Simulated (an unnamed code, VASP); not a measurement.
## Cross-check of RuSe2 (Pa-3) between VASP and the unnamed code

Wanted: the spread between two codes on one cell, functional and k mesh. The cell is taken from a series of runs on this material, whose earlier steps may have relaxed, scaled, displaced or heated it; both programs get it as it stands.

Method: plane waves, with VASP 6.6.1 beside it; r2SCAN, in the unnamed code.

## Step 1: Set-up

The structure is cubic, space group Pa-3 (No. 205). The conventional cell has a = 5.972 Å, b = 5.972 Å, c = 5.972 Å, α = 90.00°, β = 90.00°, γ = 90.00°. Nearest to Ru lie 6 Se at 2.49 Å. Nearest to Se lie 1 Se at 2.47 Å and 3 Ru at 2.49 Å. Farther neighbours and most contacts between anions are not listed.

## Step 2: unnamed code: relaxation of cell and atoms, r2SCAN

The unnamed code runs on its default PAW (the set named soft_2) files.

The relaxed volume is the usual yardstick between codes: in a stiff, nearly cubic crystal its relative difference is about their pressure difference at one cell divided by the bulk modulus.

input.yaml

```yaml
crystal:
  lattice:
    - [5.9716324, 0.0, 0.0]
    - [0.0, 5.9716324, 0.0]
    - [0.0, 0.0, 5.9716324]
  atoms:
    - { symbol: Ru, position: [0.0, 0.5, 0.5] }
    - { symbol: Ru, position: [0.5, 0.5, 0.0] }
    - { symbol: Ru, position: [0.5, 0.0, 0.5] }
    - { symbol: Ru, position: [0.0, 0.0, 0.0] }
    - { symbol: Se, position: [0.38058187, 0.11941813, 0.88058187] }
    - { symbol: Se, position: [0.11941813, 0.88058187, 0.38058187] }
    - { symbol: Se, position: [0.88058187, 0.38058187, 0.11941813] }
    - { symbol: Se, position: [0.61941813, 0.61941813, 0.61941813] }
    - { symbol: Se, position: [0.38058187, 0.38058187, 0.38058187] }
    - { symbol: Se, position: [0.11941813, 0.61941813, 0.88058187] }
    - { symbol: Se, position: [0.88058187, 0.11941813, 0.61941813] }
    - { symbol: Se, position: [0.61941813, 0.88058187, 0.11941813] }
basis:
  ecutwfc: 500
  xc_grid: 2
hamiltonian:
  xc: r2scan
kpoints:
  mp_grid: { grid: [5, 5, 5] }
scf:
  occupations: { method: fermi_dirac, width: 0.01 }
  max_iter: 150
output:
  forces: true
  stress: true
relax:
  f_tol: 0.01
  max_steps: 60
  cell: {}
checkpoint:
  write: "../r2scan.run"
  compress: false
  write_wavefunctions: false
  write_every: 100000
```

Launch:

```console
dft run input.yaml --threads 4 --pin off --max-ram 5652MiB --backend cpu --events-out ev --progress --plain --runs-dir out
```

Numbers of over 12 decimals in the logs are rounded to 6 here.

The program printed:

```text
Engine: dft, aarch64-unknown-linux-gnu
Pseudopotentials: kind: paw
Pseudopotential: Ru, paw, valence charge 16, recommended cutoff 500 eV (meta_gga), Ru.paw
Pseudopotential: Se, paw, valence charge 16, recommended cutoff 500 eV (meta_gga), Se.paw
Functional definition: r2SCAN
  parameter k0 = 0.174
  parameter k1 = 0.065
  parameter a1 = 4.9479
  exchange = r2scan_x(k0 = k0, k1 = k1, a1 = a1)
  correlation = r2scan_c
Crystal: 12 atoms, lattice volume = 212.951 Å³
Basis set: ecut = 500 eV, 5449 PW (Γ), exchange–correlation on 90×90×90 points (8 copies of the dense FFT grid, shifted against one another)
Bands: 116, of which v1, the nominal top of the filled ones, is band 96 counted from 1 (95 counted from 0)
Symmetry: 24 space group operations
Space group: Pa-3 (ITA 205), of the structure as read, at distance tolerance 6.0e-5 Å
k-points: 11 of 125
Non-local potential: Ru, projectors of the file, l = 0: 3, l = 1: 2, l = 2: 2, l = 3: 1
Non-local potential: Se, projectors of the file, l = 0: 2, l = 1: 2, l = 2: 3, l = 3: 1
PAW form: soft (Blöchl's): semilocal exchange-correlation on the pseudo side does not see the compensation charge
PAW frozen core: Ru, regenerated for the run's functional (the file was generated under x = pbe(κ = 0.804, μ = 0.219515), c = pbe(β = 0.066725))
PAW frozen core: Se, regenerated for the run's functional (the file was generated under x = pbe(κ = 0.804, μ = 0.219515), c = pbe(β = 0.066725))
PAW one-centre angular grid: Ru, 590 points (default); XC on 160 Gauss nodes
PAW one-centre angular grid: Se, 590 points (default); XC on 160 Gauss nodes
Initial density: superposition of atomic densities (neutral atoms: chi_scale 0, normalization atom), corrected by the library's trained network
Initial wavefunctions: pseudopotential atomic-orbital guess
Functional: x = r2scan, c = r2scan; τ floored in thin density (d = 2e-4 eV/Å³)
SCF iter   1: F=—  HF=-67393.953936 eV  |F-HF|=—  |Δ(HF+E_count)|=         —  Δρ=7.74e-3  dr2=4.98e-2  dr2_τ=2.31e-1  ethr=1.77e-3  ⟨swp⟩=5.8  Hψ=4402  notcnv=0  defer=6
preconditioner: auto → Resta (q_TF=auto, 2.682 Å⁻¹)  ε∞=6.2  [insulator: Δε(μ)=0.514 eV  Ē_g=10.022 eV  σ=0.010 eV  W_gap=1.00  n_scr=80 (ndim 8)  ℏωp=22.8 eV  f_vac=0.000  D(μ)=0.00/eV (n_scr^D=0)  ε∞_Penn≈6.2]
SCF iter   2: F=—  HF=-67394.123807 eV  |F-HF|=—  |Δ(HF+E_count)|=   1.70e-1  Δρ=4.87e-3  dr2=2.36e-2  dr2_τ=2.76e-3  ethr=2.59e-5  ⟨swp⟩=2.0  Hψ=2609  notcnv=0  defer=141
SCF iter   3: F=—  HF=-67394.126595 eV  |F-HF|=—  |Δ(HF+E_count)|=   2.79e-3  Δρ=2.76e-3  dr2=6.76e-3  dr2_τ=4.84e-4  ethr=1.23e-5  ⟨swp⟩=2.0  Hψ=1516  notcnv=0  defer=86
automatic band count: iteration 3 solves 111 bands in place of 116: the levels show a gap, and the empty bands left out lie too high to hold charge; the band table lists the bands solved (type scf.n_extra_bands for more)
SCF iter   4: F=—  HF=-67394.128653 eV  |F-HF|=—  |Δ(HF+E_count)|=   2.06e-3  Δρ=3.71e-4  dr2=3.81e-4  dr2_τ=4.37e-5  ethr=3.52e-6  ⟨swp⟩=2.0  Hψ=1649  notcnv=0  defer=86
SCF iter   5: F=—  HF=-67394.128651 eV  |F-HF|=—  |Δ(HF+E_count)|=   1.18e-6  Δρ=1.79e-4  dr2=2.64e-5  dr2_τ=2.21e-6  ethr=1.98e-7  ⟨swp⟩=2.0  Hψ=2147  notcnv=0  defer=86
SCF iter   6: F=—  HF=-67394.128553 eV  |F-HF|=—  |Δ(HF+E_count)|=   9.86e-5  Δρ=3.99e-5  dr2=4.59e-6  dr2_τ=3.11e-7  ethr=1.38e-8  ⟨swp⟩=2.0  Hψ=2071  notcnv=0  defer=86
SCF iter   7: F=-67394.128554 eV  HF=-67394.128554 eV  |F-HF|=6.17e-8  |Δ(HF+E_count)|=   6.75e-7  Δρ=7.11e-6  dr2=6.17e-8  dr2_τ=5.54e-9  ethr=5.21e-11  ⟨swp⟩=3.0  Hψ=5053  notcnv=0
SCF 1 converged in 7 iterations: F = -67394.128554 eV  dr2 = 6.17e-8
  greatest PAW one-centre occupation: 1.000 electrons in one spin orbital (limit 2), on the Se atom at site 8 (counted from 0), in its partial waves of l = 2
relax step   1: F+E_penalty+E_count = -67394.12855360 eV  Δ(F+E_penalty+E_count) = +0.000e0 eV  max|allowed force component| = 2.509e-2 eV/Å  Δτ_max = 0.0000 Å  P = -0.055 GPa  Ω = 212.951 Å³  (7 SCF iters, dr2 threshold 1.00e-7 eV, accepted)
[...]
relax step   2: F+E_penalty+E_count = -67394.12911192 eV  Δ(F+E_penalty+E_count) = -5.583e-4 eV  max|allowed force component| = 1.306e-3 eV/Å  Δτ_max = 0.0029 Å  P = +0.074 GPa  Ω = 212.745 Å³  energy of the carried Pulay correction = +4.907e-5 eV  (5 SCF iters, dr2 threshold 3.93e-8 eV, accepted)
[...]
relax step   3: F+E_penalty+E_count = -67394.12910948 eV  Δ(F+E_penalty+E_count) = +2.442e-6 eV  max|allowed force component| = 2.175e-4 eV/Å  Δτ_max = 0.0002 Å  P = -0.008 GPa  Ω = 212.861 Å³  energy of the carried Pulay correction = +2.136e-5 eV  (5 SCF iters, dr2 threshold 1.38e-8 eV, accepted)
[...]
relax step   4: F+E_penalty+E_count = -67394.12908580 eV  Δ(F+E_penalty+E_count) = +2.368e-5 eV  max|allowed force component| = 2.195e-4 eV/Å  Δτ_max = 0.0000 Å  P = -0.008 GPa  Ω = 212.861 Å³  stress off target by 8.06e-3 GPa  SCF on the basis re-selected at this cell (its energy is not comparable with the rows above)  (4 SCF iters)
basis re-selected at this cell: Δ(F+E_penalty+E_count) = +2.368e-5 eV, ΔP = -0.000 GPa vs the last step (what re-selecting the basis moved, of the pressure what is left beyond the Pulay correction that the steps carried, after the strain that the cell walked since its last selection, with what the two solves' SCF thresholds leave and, on support functions, any second-order correction that the steps lacked; it is no m [...]
SCF converged after 4 iterations
Free energy (F): -67394.129086 eV
Harris-Foulkes:  -67394.129086 eV  (|F-HF|=8.73e-11)
Internal energy: -67394.129086 eV  (E = F + TS)
E sigma→0 (E₀):  -67394.129086 eV
Fermi energy:    14.143282 eV
--- Per-component energies (eV) ---
  E_band       = -3268.854404
  E_kinetic    = 3017.705295
  E_local      = -22865.760526  (includes V_loc(G=0)·N_el)
  E_nonlocal   = -3370.244973
  E_hartree    = 10515.991225
  E_xc         = -1525.536983
  E_vxc        = -1915.465268  (∫ρ·V_xc dr)
  E_paw        = -29330.462591  (= ΣΔE_a)
  E_vpaw       = 717.520064  (= ΣTr[D̂ρ^β])
  E_aug_tail   = -0.001275  (compensation charges beyond the density's cutoff)
  E_vtau       = 115.409067  (kinetic-family band-sum trace: ∫τ·v_τ [+ j·A + Jᵃ·Aᵃ] dr)
  E_ewald      = -23820.457273
  E_core_change = -15.361984  (= ΣΔE_core)
  E_smearing   = -0.000000  (= −TS)
  E_closure    = -0.000000  (closes the sum)
  Σ components = -67394.129086   (vs F -67394.129086, Δ=0.00e0)
--- Forces (eV/Å), atoms counted from 1 ---
  atom   1  Ru     0.00000000    -0.00000000     0.00000000
  atom   2  Ru     0.00000000    -0.00000000    -0.00000000
  atom   3  Ru     0.00000000    -0.00000000     0.00000000
  atom   4  Ru     0.00000000     0.00000000     0.00000000
  atom   5  Se     0.00021952    -0.00021952     0.00021952
  atom   6  Se    -0.00021952     0.00021952     0.00021952
  atom   7  Se     0.00021952     0.00021952    -0.00021952
  atom   8  Se    -0.00021952    -0.00021952    -0.00021952
  atom   9  Se     0.00021952     0.00021952     0.00021952
  atom  10  Se    -0.00021952    -0.00021952     0.00021952
  atom  11  Se     0.00021952    -0.00021952    -0.00021952
  atom  12  Se    -0.00021952     0.00021952    -0.00021952
  max |Σ_I F_I| component: 4.07e-18 eV/Å
--- Stress (GPa, compression-positive) ---
       -0.008058       0.000000      -0.000000
        0.000000      -0.008058       0.000000
       -0.000000       0.000000      -0.008058
  P = ⅓ Tr σ = -0.0081 GPa (-0.081 kbar)
--- Relaxed structure (3 steps of the walk, 3 accepted, 1 SCFs on fresh bases) ---
  F+E_penalty+E_count = -67394.12908580 eV   max|allowed force component| = 2.195e-4 eV/Å   (the final SCF, on the basis selected at the relaxed cell)
  cell:  # Å, volume = 212.8611 Å³
    - [5.970794, 0, 0]
    - [0, 5.970794, 0.0]
    - [0, 0.0, 5.970794]
  atoms:
    - { symbol: Ru, position: [0, 0.5, 0.5] }
    - { symbol: Ru, position: [0.5, 0.5, 0] }
    - { symbol: Ru, position: [0.5, 0, 0.5] }
    - { symbol: Ru, position: [0, 0, 0] }
    - { symbol: Se, position: [0.380291, 0.119709, 0.880291] }
    - { symbol: Se, position: [0.119709, 0.880291, 0.380291] }
    - { symbol: Se, position: [0.880291, 0.380291, 0.119709] }
    - { symbol: Se, position: [0.619709, 0.619709, 0.619709] }
    - { symbol: Se, position: [0.380291, 0.380291, 0.380291] }
    - { symbol: Se, position: [0.119709, 0.619709, 0.880291] }
    - { symbol: Se, position: [0.880291, 0.119709, 0.619709] }
    - { symbol: Se, position: [0.619709, 0.880291, 0.119709] }
```

Elapsed: 25 s, on 4 threads of Arm Neoverse V2, shared host.

In the SCF lines HF is the Harris–Foulkes energy and dr2 the Hartree energy of the density residual, in eV; the loop may stop once dr2 is under the threshold and the program's other checks hold. Hψ counts applications of the Hamiltonian.

[end of part 1 of 2]

[Lines on the potential files, build, host, timing and source positions are cut from VASP's logs without a mark.]

[Logs are printed without paths, hosts, clocks, repeated set-up lines and the standing remarks that a program may print on its own settings, such as how far it seeks lower states.]

[Hosts, paths, dates, database ids (printed as entryN), source tags and the programs' standing remarks are cut or masked in the printed files.]

[VASP runs that did not converge can be left out without a line of their own.]
